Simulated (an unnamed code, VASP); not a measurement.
## Cross-check of C (undercooled, nearly rigid carbon at 4800 K) between VASP and the unnamed code

One calculation is typed for both programs; each brings its own data sets. How far apart do they land? The cell is taken from a series of runs on this material, whose earlier steps may have relaxed, scaled, displaced or heated it; both programs get it as it stands.

Calculated with the unnamed code; plane waves, with VASP 6.6.1 beside it; PBE.

## Step 1: The starting structure

The cell holds 160 atoms: 160 C. Cell: a = 12.341 Å, b = 12.341 Å, c = 12.341 Å, α = 90.0°, β = 90.0°, γ = 90.0°. As first built, before any earlier steps moved the atoms or strained the cell (in the runner's words): 160 atoms (160 C) placed at random at 1.7 g/cm^3, melted at 6000 K for 10 ps at fixed volume with the LCBOP (Los and Fasolino, Phys. Rev. B 68, 024107 (2003)). Snapshot at the end of a hold of 5 ps at 4800 K and fixed volume.

## Step 2: VASP: single point, PBE

A single point takes one fixed geometry, so differences don't come from the geometry; what else differs is listed under the comparison.

Lines of VASP's logs that name or quote its potential files are left out.

The input, INCAR:

```
SYSTEM = C
PREC = Accurate
ENCUT = 600
EDIFF = 1E-06
NELM = 120
ISMEAR = -1
SIGMA = 0.025
LREAL = Auto
ALGO = Normal
GGA = PE
NBANDS = 432
LORBIT = 11
LWAVE = .FALSE.
LCHARG = .FALSE.
ISIF = 2
LASPH = .TRUE.
GGA_COMPAT = .FALSE.
```

The input, POSCAR:

```
C
1.0
   12.3406000000      0.0000000000      0.0000000000
    0.0000000000     12.3406000000      0.0000000000
    0.0000000000      0.0000000000     12.3406000000
C
160
Direct
    0.2998100000      0.7761000000      0.6719000000
    0.8186600000      0.8757000000      0.0527800000
    0.7225400000      0.9156100000      0.7053700000
    0.6272300000      0.9541400000      0.6649900000
    0.8809000000      0.0678600000      0.4799600000
    0.1603200000      0.1459900000      0.1796100000
    0.4761600000      0.3751100000      0.7315400000
    0.8601500000      0.1967700000      0.0481300000
    0.3260500000      0.5602900000      0.0250500000
    0.5362700000      0.6295100000      0.8183100000
    0.5986600000      0.1376500000      0.6513400000
    0.8122400000      0.1829400000      0.1490800000
    0.7930600000      0.8219700000      0.9318900000
    0.1614700000      0.7751200000      0.3507000000
    0.5104100000      0.2274000000      0.4815900000
    0.0917900000      0.7394200000      0.6553500000
    0.9160500000      0.3022500000      0.8410900000
    0.7535200000      0.7993500000      0.1183300000
    0.9270100000      0.7266900000      0.2890200000
    0.4028300000      0.6249800000      0.6088100000
    0.3278500000      0.4497400000      0.9931200000
    0.4206600000      0.9548600000      0.3957200000
    0.3800800000      0.4180600000      0.4447600000
    0.2582700000      0.1951000000      0.1769300000
    0.4654400000      0.7127600000      0.7978200000
    0.7788900000      0.5989400000      0.1921000000
    0.3418300000      0.4454500000      0.5454000000
    0.0904800000      0.2716200000      0.5198300000
    0.0362700000      0.9072900000      0.0702500000
    0.5904500000      0.1081100000      0.7632700000
[... 124 atom lines left out ...]
    0.4227600000      0.7944400000      0.2753100000
    0.3301000000      0.2255800000      0.7484100000
    0.2778600000      0.3457200000      0.5923800000
    0.0418500000      0.2871000000      0.1295800000
    0.3471100000      0.3123500000      0.6825100000
    0.6714200000      0.8624000000      0.4464700000
```

The input, KPOINTS:

```
Automatic mesh
0
Gamma
1 1 1
0 0 0
```

The projector-augmented-wave data sets are C (PBE family, release 64).

The run is started by

```bash
> export OMP_NUM_THREADS=3
> mpirun -np 1 vasp_gam
```

Numbers of over 12 decimals in the logs are rounded to 6 here.

The log of the run:

```text
[banner, memory and clock lines left out]
running    1 mpi-ranks, on    1 nodes
[...]
Offloading initialized ...    1 GPUs detected
[...]
LDA part: xc-table for (Slater+PW92), standard interpolation
 POSCAR, INCAR and KPOINTS ok, starting setup
[...]
entering main loop
       N       E                     dE             d eps       ncg     rms          rms(c)
DAV:   1     0.493268261179E+04    0.49327E+04   -0.38027E+05   864   0.159E+03
DAV:   2    -0.753425154709E+03   -0.56861E+04   -0.53840E+04  1088   0.337E+02
DAV:   3    -0.128131781580E+04   -0.52789E+03   -0.50591E+03  1048   0.100E+02
DAV:   4    -0.130178182977E+04   -0.20464E+02   -0.20117E+02  1096   0.205E+01
[...]
DAV:  24    -0.123247634341E+04    0.44490E-05   -0.40640E-06   752   0.365E-03    0.384E-03
DAV:  25    -0.123247634221E+04    0.11997E-05   -0.14642E-06   656   0.231E-03    0.249E-03
DAV:  26    -0.123247634203E+04    0.18095E-06   -0.67703E-07   584   0.153E-03
   1 F= -.12324763E+04 E0= -.12324101E+04  d E =-.132470E+00
```

Hardware: 1 × NVIDIA H100 80GB HBM3 (shared with other runs) with 1 MPI rank × 3 threads of AMD EPYC 7R13 (Zen 3), shared host.

From OUTCAR (step 2):

```text
  FREE ENERGIE OF THE ION-ELECTRON SYSTEM (eV)
  ---------------------------------------------------
  free  energy   TOTEN  =     -1232.4763420314 eV

  energy  without entropy=    -1232.3438720080  energy(sigma->0) =    -1232.41010702
```

The run ends at a pressure of -13.67 GPa, with forces up to 15 eV/Å.

## Step 3: unnamed code: single point, PBE

The unnamed code runs on its default PAW (the set named soft_2) files.

The same cell, functional, mesh and smearing now go to the unnamed code, which takes its cutoff from its data sets.

The input, input.yaml:

```yaml
crystal:
  lattice:
    - [12.3406, 0.0, 0.0]
    - [0.0, 12.3406, 0.0]
    - [0.0, 0.0, 12.3406]
  atoms:
    - { symbol: C, position: [0.29981, 0.7761, 0.6719] }
    - { symbol: C, position: [0.81866, 0.8757, 0.05278] }
    - { symbol: C, position: [0.72254, 0.91561, 0.70537] }
    - { symbol: C, position: [0.62723, 0.95414, 0.66499] }
    - { symbol: C, position: [0.8809, 0.06786, 0.47996] }
    - { symbol: C, position: [0.16032, 0.14599, 0.17961] }
    - { symbol: C, position: [0.47616, 0.37511, 0.73154] }
    - { symbol: C, position: [0.86015, 0.19677, 0.04813] }
    - { symbol: C, position: [0.32605, 0.56029, 0.02505] }
    - { symbol: C, position: [0.53627, 0.62951, 0.81831] }
    - { symbol: C, position: [0.59866, 0.13765, 0.65134] }
    - { symbol: C, position: [0.81224, 0.18294, 0.14908] }
    - { symbol: C, position: [0.79306, 0.82197, 0.93189] }
    - { symbol: C, position: [0.16147, 0.77512, 0.3507] }
    - { symbol: C, position: [0.51041, 0.2274, 0.48159] }
    - { symbol: C, position: [0.09179, 0.73942, 0.65535] }
    - { symbol: C, position: [0.91605, 0.30225, 0.84109] }
    - { symbol: C, position: [0.75352, 0.79935, 0.11833] }
    - { symbol: C, position: [0.92701, 0.72669, 0.28902] }
    - { symbol: C, position: [0.40283, 0.62498, 0.60881] }
    - { symbol: C, position: [0.32785, 0.44974, 0.99312] }
    - { symbol: C, position: [0.42066, 0.95486, 0.39572] }
    - { symbol: C, position: [0.38008, 0.41806, 0.44476] }
    - { symbol: C, position: [0.25827, 0.1951, 0.17693] }
    - { symbol: C, position: [0.46544, 0.71276, 0.79782] }
    - { symbol: C, position: [0.77889, 0.59894, 0.1921] }
    - { symbol: C, position: [0.34183, 0.44545, 0.5454] }
    - { symbol: C, position: [0.09048, 0.27162, 0.51983] }
    - { symbol: C, position: [0.03627, 0.90729, 0.07025] }
    - { symbol: C, position: [0.59045, 0.10811, 0.76327] }
[... 124 atom lines left out ...]
    - { symbol: C, position: [0.42276, 0.79444, 0.27531] }
    - { symbol: C, position: [0.3301, 0.22558, 0.74841] }
    - { symbol: C, position: [0.27786, 0.34572, 0.59238] }
    - { symbol: C, position: [0.04185, 0.2871, 0.12958] }
    - { symbol: C, position: [0.34711, 0.31235, 0.68251] }
    - { symbol: C, position: [0.67142, 0.8624, 0.44647] }
kpoints:
  mp_grid: { grid: [1, 1, 1] }
hamiltonian:
  xc: pbe
scf:
  occupations: { method: fermi_dirac, width: 0.025 }
output:
  forces: true
  stress: true
  populations: intrinsic
  dos:
    method: { smearing: { sigma: 0.08 } }
    de: 0.1
    projected: { site_lists: { C: [C] } }
  eigenvalues: true
```

The run is started by

```bash
> dft run input.yaml --threads 4 --pin off --max-ram 8192MiB --backend cpu --events-out ev --progress --plain --runs-dir out
```

The log of the run:

```text
Engine: dft, aarch64-unknown-linux-gnu
Pseudopotentials: kind: paw
Pseudopotential: C, paw, valence charge 4, recommended cutoff 420 eV (normal), C.paw
Functional definition: PBE
  parameter kappa = 0.804
  parameter beta = 0.066725
  exchange = pbe_x(kappa = kappa, mu = beta*pi^2/3)
  correlation = pbe_c(beta = beta)
Crystal: 160 atoms, lattice volume = 1879.355 Å³
Basis set: ecut = 420 eV, 36785 PW (Γ), exchange–correlation on 180×180×180 points (8 copies of the dense FFT grid, shifted against one another)
Bands: 480, of which v1, the nominal top of the filled ones, is band 320 counted from 1 (319 counted from 0)
Symmetry: 1 space group operations
Space group: P1 (ITA 1), of the structure as read, at distance tolerance 1.2e-4 Å
k-points: 1
Non-local potential: C, projectors of the file, l = 0: 2, l = 1: 2, l = 2: 1
PAW form: soft (Blöchl's): semilocal exchange-correlation on the pseudo side does not see the compensation charge
PAW one-centre angular grid: C, 110 points (default); XC on 64 Gauss nodes
Initial density: superposition of atomic densities (neutral atoms: chi_scale 0, normalization atom), corrected by the library's trained network
Initial wavefunctions: pseudopotential atomic-orbital guess
Functional: x = pbe(κ = 0.804, μ = 0.219515), c = pbe(β = 0.066725)
SCF iter   1: F=—  HF=-39907.515361 eV  |F-HF|=—  |Δ(HF+E_count)|=         —  Δρ=1.64e-2  dr2=9.60e0  ethr=1.77e-3  ⟨swp⟩=6.0  Hψ=2100  notcnv=0  defer=83
preconditioner: auto → LDOS  [metal: Δε(μ)=0.044 eV  Ē_g=12.298 eV  σ=0.025 eV  W_gap=0.41  n_scr=388 (ndim 8)  ℏωp=21.7 eV  f_vac=0.154  D(μ)=55.46/eV (n_scr^D=388)  β→1.0]
SCF iter   2: F=—  HF=-39906.604338 eV  |F-HF|=—  |Δ(HF+E_count)|=   9.11e-1  Δρ=7.96e-3  dr2=2.18e0  ethr=1.50e-3  ⟨swp⟩=3.0  Hψ=783  notcnv=0  defer=132
SCF iter   3: F=—  HF=-39906.441498 eV  |F-HF|=—  |Δ(HF+E_count)|=   1.63e-1  Δρ=2.80e-3  dr2=3.29e-1  ethr=3.41e-4  ⟨swp⟩=3.0  Hψ=664  notcnv=0  defer=132
SCF iter   4: F=—  HF=-39906.422196 eV  |F-HF|=—  |Δ(HF+E_count)|=   1.93e-2  Δρ=1.24e-3  dr2=6.12e-2  ethr=5.13e-5  ⟨swp⟩=2.0  Hψ=400  notcnv=0  defer=132
SCF iter   5: F=—  HF=-39906.418007 eV  |F-HF|=—  |Δ(HF+E_count)|=   4.19e-3  Δρ=5.98e-4  dr2=1.17e-2  ethr=9.56e-6  ⟨swp⟩=3.0  Hψ=667  notcnv=0  defer=132
SCF iter   6: F=—  HF=-39906.417084 eV  |F-HF|=—  |Δ(HF+E_count)|=   9.23e-4  Δρ=3.09e-4  dr2=3.08e-3  ethr=1.83e-6  ⟨swp⟩=3.0  Hψ=615  notcnv=0  defer=132
SCF iter   7: F=—  HF=-39906.416925 eV  |F-HF|=—  |Δ(HF+E_count)|=   1.59e-4  Δρ=2.02e-4  dr2=1.32e-3  ethr=4.81e-7  ⟨swp⟩=2.0  Hψ=375  notcnv=0  defer=132
SCF iter   8: F=—  HF=-39906.416863 eV  |F-HF|=—  |Δ(HF+E_count)|=   6.18e-5  Δρ=1.25e-4  dr2=5.13e-4  ethr=2.06e-7  ⟨swp⟩=2.0  Hψ=349  notcnv=0  defer=132
SCF iter   9: F=—  HF=-39906.416836 eV  |F-HF|=—  |Δ(HF+E_count)|=   2.71e-5  Δρ=6.15e-5  dr2=1.11e-4  ethr=8.01e-8  ⟨swp⟩=2.0  Hψ=525  notcnv=0  defer=132
SCF iter  10: F=—  HF=-39906.416821 eV  |F-HF|=—  |Δ(HF+E_count)|=   1.51e-5  Δρ=2.82e-5  dr2=2.55e-5  ethr=1.73e-8  ⟨swp⟩=2.0  Hψ=585  notcnv=0  defer=132
SCF iter  11: F=—  HF=-39906.420455 eV  |F-HF|=—  |Δ(HF+E_count)|=   3.63e-3  Δρ=1.26e-5  dr2=4.73e-6  ethr=3.99e-9  ⟨swp⟩=2.0  Hψ=718  notcnv=0  defer=132
SCF iter  12: F=—  HF=-39906.420455 eV  |F-HF|=—  |Δ(HF+E_count)|=   3.63e-7  Δρ=6.58e-6  dr2=1.35e-6  ethr=7.39e-10  ⟨swp⟩=2.0  Hψ=520  notcnv=0  defer=132
SCF iter  13: F=—  HF=-39906.420455 eV  |F-HF|=—  |Δ(HF+E_count)|=   9.67e-8  Δρ=3.91e-6  dr2=4.85e-7  ethr=2.12e-10  ⟨swp⟩=2.0  Hψ=621  notcnv=0  defer=132
SCF iter  14: F=—  HF=-39906.420455 eV  |F-HF|=—  |Δ(HF+E_count)|=   4.35e-8  Δρ=2.07e-6  dr2=1.42e-7  ethr=7.58e-11  ⟨swp⟩=2.0  Hψ=528  notcnv=0  defer=132
SCF iter  15: F=-39906.420454 eV  HF=-39906.420454 eV  |F-HF|=3.32e-8  |Δ(HF+E_count)|=   1.07e-8  Δρ=1.13e-6  dr2=4.19e-8  ethr=1.56e-11  ⟨swp⟩=20.0  Hψ=2749  notcnv=0
SCF 1 converged in 15 iterations: F = -39906.420454 eV  dr2 = 4.19e-8
  greatest PAW one-centre occupation: 0.703 electrons in one spin orbital (limit 2), on the C atom at site 84 (counted from 0), in its partial waves of l = 0
SCF converged after 15 iterations
Free energy (F): -39906.420454 eV
Harris-Foulkes:  -39906.420454 eV  (|F-HF|=3.32e-8)
Internal energy: -39906.287833 eV  (E = F + TS)
E sigma→0 (E₀):  -39906.354144 eV
Entropy (-TS):   -0.132621 eV (-0.829 meV/atom)
Fermi energy:    3.866348 eV
--- Per-component energies (eV) ---
  E_band       = -2721.104284
  E_kinetic    = 13844.709490
  E_local      = -36307.521023  (includes V_loc(G=0)·N_el)
  E_nonlocal   = 4309.121778
  E_hartree    = 12821.606467
  E_xc         = -7458.146146
  E_vxc        = -9216.663787  (∫ρ·V_xc dr)
  E_paw        = -15819.455326  (= ΣΔE_a)
  E_vpaw       = -993.965607  (= ΣTr[D̂ρ^β])
  E_aug_tail   = 0.001131  (compensation charges beyond the density's cutoff)
  E_ewald      = -11296.604203
  E_smearing   = -0.132621  (= −TS)
[...]
atom 157  C      5.16019741     2.01311925     2.37029711
  atom 158  C     -4.67889632     1.11054874     4.94187371
  atom 159  C      1.53024545     1.08359558    -0.97557321
  atom 160  C      2.61415609    -1.75140652     2.08409363
  max |Σ_I F_I| component: 7.59e-5 eV/Å
--- Stress (GPa, compression-positive) ---
      -15.127504       2.009286      -4.339989
        2.009287     -13.892403      -3.102217
       -4.339989      -3.102217     -11.878771
  P = ⅓ Tr σ = -13.6329 GPa (-136.329 kbar)
--- Band table (eV) ---
  k-point 0: bands = [... 316 lower, 3.6977, 3.7789, 3.8255, 3.8638, 3.8698, 3.9107, 3.9435, 3.9759, ... 156 higher]
--- intrinsic populations: 160 sites ---
  site symbol       q [e]
     0      C      3.9887
     1      C      4.0003
     2      C      3.9734
     3      C      3.9830
     4      C      4.0003
     5      C      4.0719
     6      C      3.9941
     7      C      3.9627
     8      C      4.0374
     9      C      3.9303
    10      C      3.9680
    11      C      4.0071
    12      C      3.9583
    13      C      3.9810
    14      C      4.0210
    15      C      3.9879
    16      C      3.9994
    17      C      4.0174
    18      C      3.9768
    19      C      3.9929
    20      C      3.9444
    21      C      3.9462
    22      C      4.0284
    23      C      4.0091
[...]
152      C      3.9671
   153      C      4.0010
   154      C      3.9832
   155      C      3.9770
   156      C      4.0196
   157      C      3.9464
   158      C      3.9655
   159      C      4.0303
  spilling = -0.000000 (of n_electrons = 640.000000)
```

Wall time 59 s (4 threads of Arm Neoverse V1, shared host); peak memory 2.6 GiB.

In the SCF lines HF is the Harris–Foulkes energy and dr2 the Hartree energy of the density residual, in eV; the loop may stop once dr2 is under the threshold and the program's other checks hold. Hψ counts applications of the Hamiltonian.

## Step 4: Comparison

Known differences besides the potentials themselves: the cutoff is 420 eV in the unnamed code and 600 eV in VASP (PREC = Accurate, projectors in real space). Total energies have different zeros and are not compared.

The two programs side by side:

```csv
quantity,unnamed code,VASP,difference
pressure (GPa),-13.63,-13.67,+0.04
```

Forces on 8 of the 160 atoms, those with the largest forces and the largest differences (eV/Å; atoms numbered as in POSCAR):

```csv
atom,"unnamed code x, y, z","VASP x, y, z"
C13,"5.035, 13.779, -1.824","5.062, 13.848, -1.830"
C16,"-8.274, 5.576, -1.536","-8.320, 5.592, -1.531"
C20,"9.426, 3.036, 1.505","9.466, 3.034, 1.488"
C52,"-8.868, -10.222, -6.411","-8.885, -10.253, -6.419"
C62,"1.711, -9.233, 5.126","1.711, -9.301, 5.132"
C67,"-5.313, -9.565, -1.619","-5.329, -9.630, -1.662"
C69,"-8.466, 1.449, 4.886","-8.534, 1.451, 4.934"
C109,"4.623, -9.506, -1.866","4.623, -9.567, -1.878"
```

The forces differ by 22 meV/Å r.m.s., which is 0.7 % of the r.m.s. force of 3.014 eV/Å (both taken over all components).

## Step 5: Results

| Quantity | Value |
| --- | --- |
| r.m.s. force difference (single point, PBE) | 0.72 % of the r.m.s. force |

What this shows: The r.m.s. force difference is 0.72 % of the r.m.s. force (single point, PBE), within the 3 % picked in this series as the mark of a large difference. How closely two codes agree says nothing of how well the functional describes the real material.

[Lines on the potential files, build, host, timing and source positions are cut from VASP's logs without a mark.]

[Logs are printed without paths, hosts, clocks, repeated set-up lines and the standing remarks that a program may print on its own settings, such as how far it seeks lower states.]

[Hosts, paths, dates, database ids (printed as entryN), source tags and the programs' standing remarks are cut or masked in the printed files.]

[VASP runs that did not converge can be left out without a line of their own.]
